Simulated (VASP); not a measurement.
Wanted: the native input for a VASP 6.6.1 run.

```
Task                   : optics ip
Functional             : PBE
Potentials or basis    : VASP PAW PBE potentials, release 64 (I, Cu)
Cutoff                 : 340 eV
k mesh                 : 8 × 8 × 8
Occupations            : gaussian, width 0.02 eV
Spin                   : non-collinear spin, spin-orbit coupling
Window                 : 12
Valence sp             : 8
Range from             : the density of valence electrons
Further INCAR settings : ALGO = Normal; EDIFF = 1e-07; NBANDS = 50
```

The structure of CuI (Marshite) lies in POSCAR:

```
CuI
1.0
    0.0000000000      3.0315000000      3.0315000000
    3.0315000000      0.0000000000      3.0315000000
    3.0315000000      3.0315000000      0.0000000000
I Cu
1 1
Direct
    0.0000000000      0.0000000000      0.0000000000
    0.7500000000      0.7500000000      0.7500000000
```

The input as run:

INCAR

```
ALGO     = Normal         # electronic algorithm
CSHIFT   = 0.1          
EDIFF    = 1E-7           # SCF threshold, eV
ENCUT    = 340            # plane-wave cutoff, eV
GGA      = PE             # functional
GGA_COMPAT= F            
ISMEAR   = 0              # smearing method
KPAR     = 4            
LASPH    = T              # aspherical terms in the spheres
LCHARG   = F              # write CHGCAR
LOPTICS  = T              # frequency-dependent dielectric function
LSORBIT  = T              # spin-orbit coupling
LWAVE    = T              # write WAVECAR
MAGMOM   = 6*0            # initial moments
NBANDS   = 50             # bands
NEDOS    = 2000           # points of the DOS
PREC     = Accurate       # precision mode
SIGMA    = 0.02           # smearing width, eV
```

KPOINTS

```
k-points
0
Gamma
  8 8 8
```

Potentials or basis: VASP PAW PBE potentials, release 64 (I, Cu).

Run with:

```sh
$ cat potpaw_PBE.64/I/POTCAR potpaw_PBE.64/Cu/POTCAR > POTCAR
$ mpirun -np 4 vasp_ncl > vasp.out
```

Results of the run:

The band gap on the k mesh is 0.98 eV, direct.

Run time: 52 s on 4 MPI ranks on AMD EPYC 9R45 96-Core Processor (Zen 5), with other jobs on the host, peak memory 0.35 GiB a rank.
